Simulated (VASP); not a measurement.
## TaC: pressure against volume scale, fitted and tested on a withheld row

The database entry behind the starting cell differs from later determinations by our own check (0.1 to 0.3 % short, probably kX units), so it need not match the best structure at ambient conditions.

System: TaC, 1 Ta and 1 C in the cell, space group Fm-3m. From the study “TaC: structure and properties in VASP”.

Method: PBE with D3(BJ); plane waves and PAW (Ta_pv, C) (VASP 6.6.1). Settings shared by all rows: PAW datasets (Ta_pv, C), PAW release PBE 64, 9×9×9 k-mesh, ENCUT 520 eV, ISMEAR 0, SIGMA 0.05 eV. Spin-orbit coupling is left out, and with elements this heavy it would split and shift bands near the Fermi level. The k-sampling is coarse for a metal, so the Fermi level, pressures and the shape of the cell carry errors. With an odd electron count and no spin the cell is a metal by construction. Modes at Γ alone can't show that the crystal is stable at other wave vectors. No search among competing phases was made, and a listed structure need not be the one stable at ambient conditions. All values are for a static lattice at zero temperature.

The table, with one value held back:

| volume scale | pressure (GPa) |
| --- | --- |
| 0.94 | 24.02 |
| 0.96 | 15.17 |
| 0.98 | 7.20 |
| 1 | ? |
| 1.02 | -6.45 |
| 1.04 | -12.27 |
| 1.06 | -17.51 |

**Question.** What pressure should the row at volume scale = 1 hold? Fit a suitable law to the other rows.

**Law.** The bulk modulus is B = −dP/d ln V, and it changes with volume, so the pressure is fitted as a parabola in u = ln(V/1). In symbols, P = c0 + c1 u + c2 u², with pressure in GPa.

**Fit.** Least squares on 6 rows gives c0 = 0.01303, c1 = -342.496 and c2 = 726.804.

| volume scale | u | computed | fit | computed − fit |
| --- | --- | --- | --- | --- |
| 0.94 | -0.061875 | 24.02 | 23.988 | 0.032 |
| 0.96 | -0.040822 | 15.17 | 15.206 | -0.036 |
| 0.98 | -0.020203 | 7.20 | 7.229 | -0.029 |
| 1.02 | 0.019803 | -6.45 | -6.484 | 0.034 |
| 1.04 | 0.039221 | -12.27 | -12.302 | 0.032 |
| 1.06 | 0.058269 | -17.51 | -17.476 | -0.034 |

At V = 1, where u = 0, the slope gives B = −dP/d ln V = 342 GPa. The fit crosses zero pressure at u = 3.8e-5, V = 1.

**Prediction.** At volume scale = 1, u = 0, so the law predicts 0.013 GPa. The computed value is 0.02 GPa, within one unit of its last digit of the prediction. The row lies between fitted rows, so this is an interpolation. The miss is of the size of the rounding of the printed values.

Measured cost of the runs behind these results (VASP, SCF, PBE+D3(BJ), TaC, 2 atoms, k-mesh 9×9×9, cutoff 520 eV): 3 runs, 4 s each, on 2 MPI ranks of AMD EPYC 9R14 (Zen 4), shared host.

[Hosts, paths, dates, database ids (printed as entryN), source tags and the programs' standing remarks are cut or masked in the printed files.]

[A measured line is paired with the nearest computed mode of its activity, which favours agreement.]

[In band tables of VASP the shares of atoms and orbitals are scaled to a sum of 1 inside the atoms' spheres.]
